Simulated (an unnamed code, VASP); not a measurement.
# Cross-check of Sn between VASP and the unnamed code, part 3 of 3

Wanted: the spread between two codes on one cell, functional and k mesh. Of the first pair: The structure shown is the start of the unnamed-code relaxation below; VASP solves that cell, so the two are compared at the walk's first step.

VASP 6.6.1 and the unnamed code.

So far. Step 3 (VASP: single point, LDA, start cell, pair 1): The run ends at a pressure of -0.96 GPa, with forces up to 0.077 eV/Å.

**4. Comparison**

Known differences besides the potentials themselves: the two LDA forms differ slightly; the cutoff is 420 eV in the unnamed code and 400 eV in VASP; VASP's log shows a relativistic correction to its local exchange, the unnamed code's none. Total energies have different zeros and are not compared.

Forces (eV/Å; atoms numbered as in POSCAR):

```csv
atom,"unnamed code x, y, z","VASP x, y, z"
Sn1,"0.001, 0.001, 0.076","0.001, 0.001, 0.077"
Sn2,"-0.001, -0.001, -0.076","-0.001, -0.001, -0.077"
```

The forces differ by 0.7 meV/Å r.m.s., which is 1.5 % of the r.m.s. force of 0.045 eV/Å (both taken over all components).

**5. The unnamed code: relaxation, LDA**

This run makes the geometry at which the two programs are then compared. The cell compared in this pair holds 68.94 Å³, against 69.34 Å³ for the pair before.

The structure compared here is the end of the unnamed-code relaxation.

This is the run of step 2 again, met here at its other cell.

**6. VASP: single point, LDA, cell relaxed in part, pair 2**

The same cell, functional (in two slightly different forms), mesh and smearing now go to VASP, with its own data sets.

INCAR reads:

```
SYSTEM = Sn
PREC = Accurate
ENCUT = 500
EDIFF = 1E-06
NELM = 120
ISMEAR = 0
SIGMA = 0.015
LREAL = .FALSE.
ALGO = Normal
GGA = CA
NBANDS = 20
LORBIT = 11
LWAVE = .FALSE.
LCHARG = .FALSE.
ISIF = 2
ISYM = 2
LASPH = .TRUE.
GGA_COMPAT = .FALSE.
KPAR = 2
```

POSCAR reads:

```
Sn
1.0
    0.0681463628      3.2973582126      3.1717344021
    3.2973582126      0.0681463628      3.1717344021
    3.3655045753      3.3655045753      0.0000000000
Sn
2
Direct
    0.5037487916      0.5037487916      0.4962908461
    0.7462512084      0.7462512084      0.7537091539
```

KPOINTS reads:

```
Points of the shifted mesh
1728
Reciprocal
 0.0416666667  0.0416666667  0.0416666667 1
 0.0416666667  0.0416666667  0.1250000000 1
 0.0416666667  0.0416666667  0.2083333333 1
 0.0416666667  0.0416666667  0.2916666667 1
 0.0416666667  0.0416666667  0.3750000000 1
 0.0416666667  0.0416666667  0.4583333333 1
 0.0416666667  0.0416666667  0.5416666667 1
 0.0416666667  0.0416666667  0.6250000000 1
 0.0416666667  0.0416666667  0.7083333333 1
 0.0416666667  0.0416666667  0.7916666667 1
 0.0416666667  0.0416666667  0.8750000000 1
 0.0416666667  0.0416666667  0.9583333333 1
 0.0416666667  0.1250000000  0.0416666667 1
 0.0416666667  0.1250000000  0.1250000000 1
 0.0416666667  0.1250000000  0.2083333333 1
 0.0416666667  0.1250000000  0.2916666667 1
 0.0416666667  0.1250000000  0.3750000000 1
 0.0416666667  0.1250000000  0.4583333333 1
 0.0416666667  0.1250000000  0.5416666667 1
 0.0416666667  0.1250000000  0.6250000000 1
 0.0416666667  0.1250000000  0.7083333333 1
 0.0416666667  0.1250000000  0.7916666667 1
 0.0416666667  0.1250000000  0.8750000000 1
 0.0416666667  0.1250000000  0.9583333333 1
 0.0416666667  0.2083333333  0.0416666667 1
 0.0416666667  0.2083333333  0.1250000000 1
 0.0416666667  0.2083333333  0.2083333333 1
 0.0416666667  0.2083333333  0.2916666667 1
 0.0416666667  0.2083333333  0.3750000000 1
 0.0416666667  0.2083333333  0.4583333333 1
 0.0416666667  0.2083333333  0.5416666667 1
 0.0416666667  0.2083333333  0.6250000000 1
 0.0416666667  0.2083333333  0.7083333333 1
 0.0416666667  0.2083333333  0.7916666667 1
 0.0416666667  0.2083333333  0.8750000000 1
 0.0416666667  0.2083333333  0.9583333333 1
 0.0416666667  0.2916666667  0.0416666667 1
 0.0416666667  0.2916666667  0.1250000000 1
 0.0416666667  0.2916666667  0.2083333333 1
 0.0416666667  0.2916666667  0.2916666667 1
 0.0416666667  0.2916666667  0.3750000000 1
 0.0416666667  0.2916666667  0.4583333333 1
 0.0416666667  0.2916666667  0.5416666667 1
 0.0416666667  0.2916666667  0.6250000000 1
 0.0416666667  0.2916666667  0.7083333333 1
 0.0416666667  0.2916666667  0.7916666667 1
 0.0416666667  0.2916666667  0.8750000000 1
 0.0416666667  0.2916666667  0.9583333333 1
 0.0416666667  0.3750000000  0.0416666667 1
 0.0416666667  0.3750000000  0.1250000000 1
 0.0416666667  0.3750000000  0.2083333333 1
 0.0416666667  0.3750000000  0.2916666667 1
 0.0416666667  0.3750000000  0.3750000000 1
 0.0416666667  0.3750000000  0.4583333333 1
 0.0416666667  0.3750000000  0.5416666667 1
 0.0416666667  0.3750000000  0.6250000000 1
 0.0416666667  0.3750000000  0.7083333333 1
 0.0416666667  0.3750000000  0.7916666667 1
 0.0416666667  0.3750000000  0.8750000000 1
 0.0416666667  0.3750000000  0.9583333333 1
 0.0416666667  0.4583333333  0.0416666667 1
 0.0416666667  0.4583333333  0.1250000000 1
 0.0416666667  0.4583333333  0.2083333333 1
 0.0416666667  0.4583333333  0.2916666667 1
 0.0416666667  0.4583333333  0.3750000000 1
 0.0416666667  0.4583333333  0.4583333333 1
 0.0416666667  0.4583333333  0.5416666667 1
 0.0416666667  0.4583333333  0.6250000000 1
 0.0416666667  0.4583333333  0.7083333333 1
 0.0416666667  0.4583333333  0.7916666667 1
 0.0416666667  0.4583333333  0.8750000000 1
 0.0416666667  0.4583333333  0.9583333333 1
 0.0416666667  0.5416666667  0.0416666667 1
 0.0416666667  0.5416666667  0.1250000000 1
 0.0416666667  0.5416666667  0.2083333333 1
 0.0416666667  0.5416666667  0.2916666667 1
 0.0416666667  0.5416666667  0.3750000000 1
 0.0416666667  0.5416666667  0.4583333333 1
 0.0416666667  0.5416666667  0.5416666667 1
 0.0416666667  0.5416666667  0.6250000000 1
 0.0416666667  0.5416666667  0.7083333333 1
 0.0416666667  0.5416666667  0.7916666667 1
 0.0416666667  0.5416666667  0.8750000000 1
 0.0416666667  0.5416666667  0.9583333333 1
 0.0416666667  0.6250000000  0.0416666667 1
 0.0416666667  0.6250000000  0.1250000000 1
 0.0416666667  0.6250000000  0.2083333333 1
 0.0416666667  0.6250000000  0.2916666667 1
 0.0416666667  0.6250000000  0.3750000000 1
 0.0416666667  0.6250000000  0.4583333333 1
 0.0416666667  0.6250000000  0.5416666667 1
 0.0416666667  0.6250000000  0.6250000000 1
 0.0416666667  0.6250000000  0.7083333333 1
 0.0416666667  0.6250000000  0.7916666667 1
 0.0416666667  0.6250000000  0.8750000000 1
 0.0416666667  0.6250000000  0.9583333333 1
 0.0416666667  0.7083333333  0.0416666667 1
 0.0416666667  0.7083333333  0.1250000000 1
 0.0416666667  0.7083333333  0.2083333333 1
 0.0416666667  0.7083333333  0.2916666667 1
 0.0416666667  0.7083333333  0.3750000000 1
 0.0416666667  0.7083333333  0.4583333333 1
 0.0416666667  0.7083333333  0.5416666667 1
 0.0416666667  0.7083333333  0.6250000000 1
 0.0416666667  0.7083333333  0.7083333333 1
 0.0416666667  0.7083333333  0.7916666667 1
 0.0416666667  0.7083333333  0.8750000000 1
 0.0416666667  0.7083333333  0.9583333333 1
 0.0416666667  0.7916666667  0.0416666667 1
 0.0416666667  0.7916666667  0.1250000000 1
 0.0416666667  0.7916666667  0.2083333333 1
 0.0416666667  0.7916666667  0.2916666667 1
[... 1390 lines left out ...]
 0.8750000000  0.4583333333  0.1250000000 1
 0.8750000000  0.4583333333  0.2083333333 1
 0.8750000000  0.4583333333  0.2916666667 1
 0.8750000000  0.4583333333  0.3750000000 1
 0.8750000000  0.4583333333  0.4583333333 1
 0.8750000000  0.4583333333  0.5416666667 1
 0.8750000000  0.4583333333  0.6250000000 1
 0.8750000000  0.4583333333  0.7083333333 1
 0.8750000000  0.4583333333  0.7916666667 1
 0.8750000000  0.4583333333  0.8750000000 1
 0.8750000000  0.4583333333  0.9583333333 1
 0.8750000000  0.5416666667  0.0416666667 1
 0.8750000000  0.5416666667  0.1250000000 1
 0.8750000000  0.5416666667  0.2083333333 1
 0.8750000000  0.5416666667  0.2916666667 1
 0.8750000000  0.5416666667  0.3750000000 1
 0.8750000000  0.5416666667  0.4583333333 1
 0.8750000000  0.5416666667  0.5416666667 1
 0.8750000000  0.5416666667  0.6250000000 1
 0.8750000000  0.5416666667  0.7083333333 1
 0.8750000000  0.5416666667  0.7916666667 1
 0.8750000000  0.5416666667  0.8750000000 1
 0.8750000000  0.5416666667  0.9583333333 1
 0.8750000000  0.6250000000  0.0416666667 1
 0.8750000000  0.6250000000  0.1250000000 1
 0.8750000000  0.6250000000  0.2083333333 1
 0.8750000000  0.6250000000  0.2916666667 1
 0.8750000000  0.6250000000  0.3750000000 1
 0.8750000000  0.6250000000  0.4583333333 1
 0.8750000000  0.6250000000  0.5416666667 1
 0.8750000000  0.6250000000  0.6250000000 1
 0.8750000000  0.6250000000  0.7083333333 1
 0.8750000000  0.6250000000  0.7916666667 1
 0.8750000000  0.6250000000  0.8750000000 1
 0.8750000000  0.6250000000  0.9583333333 1
 0.8750000000  0.7083333333  0.0416666667 1
 0.8750000000  0.7083333333  0.1250000000 1
 0.8750000000  0.7083333333  0.2083333333 1
 0.8750000000  0.7083333333  0.2916666667 1
 0.8750000000  0.7083333333  0.3750000000 1
 0.8750000000  0.7083333333  0.4583333333 1
 0.8750000000  0.7083333333  0.5416666667 1
 0.8750000000  0.7083333333  0.6250000000 1
 0.8750000000  0.7083333333  0.7083333333 1
 0.8750000000  0.7083333333  0.7916666667 1
 0.8750000000  0.7083333333  0.8750000000 1
 0.8750000000  0.7083333333  0.9583333333 1
 0.8750000000  0.7916666667  0.0416666667 1
 0.8750000000  0.7916666667  0.1250000000 1
 0.8750000000  0.7916666667  0.2083333333 1
 0.8750000000  0.7916666667  0.2916666667 1
 0.8750000000  0.7916666667  0.3750000000 1
 0.8750000000  0.7916666667  0.4583333333 1
 0.8750000000  0.7916666667  0.5416666667 1
 0.8750000000  0.7916666667  0.6250000000 1
 0.8750000000  0.7916666667  0.7083333333 1
 0.8750000000  0.7916666667  0.7916666667 1
 0.8750000000  0.7916666667  0.8750000000 1
 0.8750000000  0.7916666667  0.9583333333 1
 0.8750000000  0.8750000000  0.0416666667 1
 0.8750000000  0.8750000000  0.1250000000 1
 0.8750000000  0.8750000000  0.2083333333 1
 0.8750000000  0.8750000000  0.2916666667 1
 0.8750000000  0.8750000000  0.3750000000 1
 0.8750000000  0.8750000000  0.4583333333 1
 0.8750000000  0.8750000000  0.5416666667 1
 0.8750000000  0.8750000000  0.6250000000 1
 0.8750000000  0.8750000000  0.7083333333 1
 0.8750000000  0.8750000000  0.7916666667 1
 0.8750000000  0.8750000000  0.8750000000 1
 0.8750000000  0.8750000000  0.9583333333 1
 0.8750000000  0.9583333333  0.0416666667 1
 0.8750000000  0.9583333333  0.1250000000 1
 0.8750000000  0.9583333333  0.2083333333 1
 0.8750000000  0.9583333333  0.2916666667 1
 0.8750000000  0.9583333333  0.3750000000 1
 0.8750000000  0.9583333333  0.4583333333 1
 0.8750000000  0.9583333333  0.5416666667 1
 0.8750000000  0.9583333333  0.6250000000 1
 0.8750000000  0.9583333333  0.7083333333 1
 0.8750000000  0.9583333333  0.7916666667 1
 0.8750000000  0.9583333333  0.8750000000 1
 0.8750000000  0.9583333333  0.9583333333 1
 0.9583333333  0.0416666667  0.0416666667 1
 0.9583333333  0.0416666667  0.1250000000 1
 0.9583333333  0.0416666667  0.2083333333 1
 0.9583333333  0.0416666667  0.2916666667 1
 0.9583333333  0.0416666667  0.3750000000 1
 0.9583333333  0.0416666667  0.4583333333 1
 0.9583333333  0.0416666667  0.5416666667 1
 0.9583333333  0.0416666667  0.6250000000 1
 0.9583333333  0.0416666667  0.7083333333 1
 0.9583333333  0.0416666667  0.7916666667 1
 0.9583333333  0.0416666667  0.8750000000 1
 0.9583333333  0.0416666667  0.9583333333 1
 0.9583333333  0.1250000000  0.0416666667 1
 0.9583333333  0.1250000000  0.1250000000 1
 0.9583333333  0.1250000000  0.2083333333 1
 0.9583333333  0.1250000000  0.2916666667 1
 0.9583333333  0.1250000000  0.3750000000 1
 0.9583333333  0.1250000000  0.4583333333 1
 0.9583333333  0.1250000000  0.5416666667 1
 0.9583333333  0.1250000000  0.6250000000 1
 0.9583333333  0.1250000000  0.7083333333 1
 0.9583333333  0.1250000000  0.7916666667 1
 0.9583333333  0.1250000000  0.8750000000 1
 0.9583333333  0.1250000000  0.9583333333 1
 0.9583333333  0.2083333333  0.0416666667 1
 0.9583333333  0.2083333333  0.1250000000 1
 0.9583333333  0.2083333333  0.2083333333 1
 0.9583333333  0.2083333333  0.2916666667 1
 0.9583333333  0.2083333333  0.3750000000 1
 0.9583333333  0.2083333333  0.4583333333 1
 0.9583333333  0.2083333333  0.5416666667 1
 0.9583333333  0.2083333333  0.6250000000 1
 0.9583333333  0.2083333333  0.7083333333 1
 0.9583333333  0.2083333333  0.7916666667 1
 0.9583333333  0.2083333333  0.8750000000 1
 0.9583333333  0.2083333333  0.9583333333 1
 0.9583333333  0.2916666667  0.0416666667 1
 0.9583333333  0.2916666667  0.1250000000 1
 0.9583333333  0.2916666667  0.2083333333 1
 0.9583333333  0.2916666667  0.2916666667 1
 0.9583333333  0.2916666667  0.3750000000 1
 0.9583333333  0.2916666667  0.4583333333 1
 0.9583333333  0.2916666667  0.5416666667 1
 0.9583333333  0.2916666667  0.6250000000 1
 0.9583333333  0.2916666667  0.7083333333 1
 0.9583333333  0.2916666667  0.7916666667 1
 0.9583333333  0.2916666667  0.8750000000 1
 0.9583333333  0.2916666667  0.9583333333 1
 0.9583333333  0.3750000000  0.0416666667 1
 0.9583333333  0.3750000000  0.1250000000 1
 0.9583333333  0.3750000000  0.2083333333 1
 0.9583333333  0.3750000000  0.2916666667 1
 0.9583333333  0.3750000000  0.3750000000 1
 0.9583333333  0.3750000000  0.4583333333 1
 0.9583333333  0.3750000000  0.5416666667 1
 0.9583333333  0.3750000000  0.6250000000 1
 0.9583333333  0.3750000000  0.7083333333 1
 0.9583333333  0.3750000000  0.7916666667 1
 0.9583333333  0.3750000000  0.8750000000 1
 0.9583333333  0.3750000000  0.9583333333 1
 0.9583333333  0.4583333333  0.0416666667 1
 0.9583333333  0.4583333333  0.1250000000 1
 0.9583333333  0.4583333333  0.2083333333 1
 0.9583333333  0.4583333333  0.2916666667 1
 0.9583333333  0.4583333333  0.3750000000 1
 0.9583333333  0.4583333333  0.4583333333 1
 0.9583333333  0.4583333333  0.5416666667 1
 0.9583333333  0.4583333333  0.6250000000 1
 0.9583333333  0.4583333333  0.7083333333 1
 0.9583333333  0.4583333333  0.7916666667 1
 0.9583333333  0.4583333333  0.8750000000 1
 0.9583333333  0.4583333333  0.9583333333 1
 0.9583333333  0.5416666667  0.0416666667 1
 0.9583333333  0.5416666667  0.1250000000 1
 0.9583333333  0.5416666667  0.2083333333 1
 0.9583333333  0.5416666667  0.2916666667 1
 0.9583333333  0.5416666667  0.3750000000 1
 0.9583333333  0.5416666667  0.4583333333 1
 0.9583333333  0.5416666667  0.5416666667 1
 0.9583333333  0.5416666667  0.6250000000 1
 0.9583333333  0.5416666667  0.7083333333 1
 0.9583333333  0.5416666667  0.7916666667 1
 0.9583333333  0.5416666667  0.8750000000 1
 0.9583333333  0.5416666667  0.9583333333 1
 0.9583333333  0.6250000000  0.0416666667 1
 0.9583333333  0.6250000000  0.1250000000 1
 0.9583333333  0.6250000000  0.2083333333 1
 0.9583333333  0.6250000000  0.2916666667 1
 0.9583333333  0.6250000000  0.3750000000 1
 0.9583333333  0.6250000000  0.4583333333 1
 0.9583333333  0.6250000000  0.5416666667 1
 0.9583333333  0.6250000000  0.6250000000 1
 0.9583333333  0.6250000000  0.7083333333 1
 0.9583333333  0.6250000000  0.7916666667 1
 0.9583333333  0.6250000000  0.8750000000 1
 0.9583333333  0.6250000000  0.9583333333 1
 0.9583333333  0.7083333333  0.0416666667 1
 0.9583333333  0.7083333333  0.1250000000 1
 0.9583333333  0.7083333333  0.2083333333 1
 0.9583333333  0.7083333333  0.2916666667 1
 0.9583333333  0.7083333333  0.3750000000 1
 0.9583333333  0.7083333333  0.4583333333 1
 0.9583333333  0.7083333333  0.5416666667 1
 0.9583333333  0.7083333333  0.6250000000 1
 0.9583333333  0.7083333333  0.7083333333 1
 0.9583333333  0.7083333333  0.7916666667 1
 0.9583333333  0.7083333333  0.8750000000 1
 0.9583333333  0.7083333333  0.9583333333 1
 0.9583333333  0.7916666667  0.0416666667 1
 0.9583333333  0.7916666667  0.1250000000 1
 0.9583333333  0.7916666667  0.2083333333 1
 0.9583333333  0.7916666667  0.2916666667 1
 0.9583333333  0.7916666667  0.3750000000 1
 0.9583333333  0.7916666667  0.4583333333 1
 0.9583333333  0.7916666667  0.5416666667 1
 0.9583333333  0.7916666667  0.6250000000 1
 0.9583333333  0.7916666667  0.7083333333 1
 0.9583333333  0.7916666667  0.7916666667 1
 0.9583333333  0.7916666667  0.8750000000 1
 0.9583333333  0.7916666667  0.9583333333 1
 0.9583333333  0.8750000000  0.0416666667 1
 0.9583333333  0.8750000000  0.1250000000 1
 0.9583333333  0.8750000000  0.2083333333 1
 0.9583333333  0.8750000000  0.2916666667 1
 0.9583333333  0.8750000000  0.3750000000 1
 0.9583333333  0.8750000000  0.4583333333 1
 0.9583333333  0.8750000000  0.5416666667 1
 0.9583333333  0.8750000000  0.6250000000 1
 0.9583333333  0.8750000000  0.7083333333 1
 0.9583333333  0.8750000000  0.7916666667 1
 0.9583333333  0.8750000000  0.8750000000 1
 0.9583333333  0.8750000000  0.9583333333 1
 0.9583333333  0.9583333333  0.0416666667 1
 0.9583333333  0.9583333333  0.1250000000 1
 0.9583333333  0.9583333333  0.2083333333 1
 0.9583333333  0.9583333333  0.2916666667 1
 0.9583333333  0.9583333333  0.3750000000 1
 0.9583333333  0.9583333333  0.4583333333 1
 0.9583333333  0.9583333333  0.5416666667 1
 0.9583333333  0.9583333333  0.6250000000 1
 0.9583333333  0.9583333333  0.7083333333 1
 0.9583333333  0.9583333333  0.7916666667 1
 0.9583333333  0.9583333333  0.8750000000 1
 0.9583333333  0.9583333333  0.9583333333 1
```

Potentials, in the order of the species: Sn_d (LDA family, release 64).

Command:

```
$ mpirun -np 2 vasp_std
```

Numbers of over 12 decimals in the logs are rounded to 6 here.

The log of the run:

```text
[... set-up lines as in an earlier step ...]
 entering main loop
       N       E                     dE             d eps       ncg     rms          rms(c)
DAV:   1     0.222883587605E+03    0.22288E+03   -0.14796E+04 69592   0.199E+03
DAV:   2     0.149367999271E+02   -0.20795E+03   -0.20420E+03 69324   0.442E+02
DAV:   3    -0.825937834738E+01   -0.23196E+02   -0.23047E+02 79068   0.144E+02
DAV:   4    -0.902014919011E+01   -0.76077E+00   -0.76023E+00 78480   0.295E+01
[...]
DAV:   9    -0.892338252898E+01   -0.75615E-04   -0.21222E-04 91236   0.110E-01    0.170E-02
DAV:  10    -0.892338554609E+01   -0.30171E-05   -0.15236E-05 84844   0.437E-02    0.394E-03
DAV:  11    -0.892338588072E+01   -0.33463E-06   -0.14783E-06 61196   0.952E-03
   1 F= -.89233859E+01 E0= -.89233751E+01  d E =-.214922E-04
```

Parts of OUTCAR (step 6):

```text
  Total       -0.4671648     -0.4671648      0.0051186     -0.4703832      0.0025629      0.0025628
  in kB      -10.8569323    -10.8569323      0.1189565    -10.9317280      0.0595612      0.0595602
  external PRESSURE =      -7.1983027 kB  Pullay stress =       0.0000000 kB

 POSITION                                       TOTAL-FORCE (eV/Angst)
 -----------------------------------------------------------------------------------
      3.36564      3.36564      3.19551         0.000478      0.000478      0.000412
      5.04812      5.04812      4.73382        -0.000478     -0.000478     -0.000412
 -----------------------------------------------------------------------------------
    total drift:                                0.000000      0.000000      0.000000

  FREE ENERGIE OF THE ION-ELECTRON SYSTEM (eV)
  ---------------------------------------------------
  free  energy   TOTEN  =        -8.9233858807 eV

  energy  without entropy=       -8.9233643885  energy(sigma->0) =       -8.92337513

[... 1 part as in an earlier step ...]

[... 2 further parts left out ...]
[key lines of the parts left out:]
E-fermi :   5.2660
```

The run ends at a pressure of -0.72 GPa, with forces up to 7.9e-4 eV/Å.

**7. Side by side**

What differs besides the data sets and the points named for the pairs above, as far as they apply: the cutoff is 420 eV in the unnamed code and 500 eV in VASP; the unnamed code's pressure holds a Pulay correction, VASP's none. Total energies have different zeros and are not compared.

Compared:

```csv
quantity,unnamed code,VASP,difference
pressure (GPa),-0.73,-0.72,-0.01
```

**8. Outcome**

| Property | Result |
| --- | --- |
| r.m.s. force difference (single point, LDA, start cell, pair 1) | 0.68 meV/Å |
| difference in pressure (single point, LDA, cell relaxed in part, pair 2) | -0.0077 GPa |

In words: The r.m.s. force difference is 0.68 meV/Å (single point, LDA, start cell, pair 1), within the 12 meV/Å picked in this series as the mark of a large difference. How closely two codes agree says nothing of how well the functional describes the real material.

[Lines on the potential files, build, host, timing and source positions are cut from VASP's logs without a mark.]

[Logs are printed without paths, hosts, clocks, repeated set-up lines and the standing remarks that a program may print on its own settings, such as how far it seeks lower states.]

[Hosts, paths, dates, database ids (printed as entryN), source tags and the programs' standing remarks are cut or masked in the printed files.]

[VASP runs that did not converge can be left out without a line of their own.]
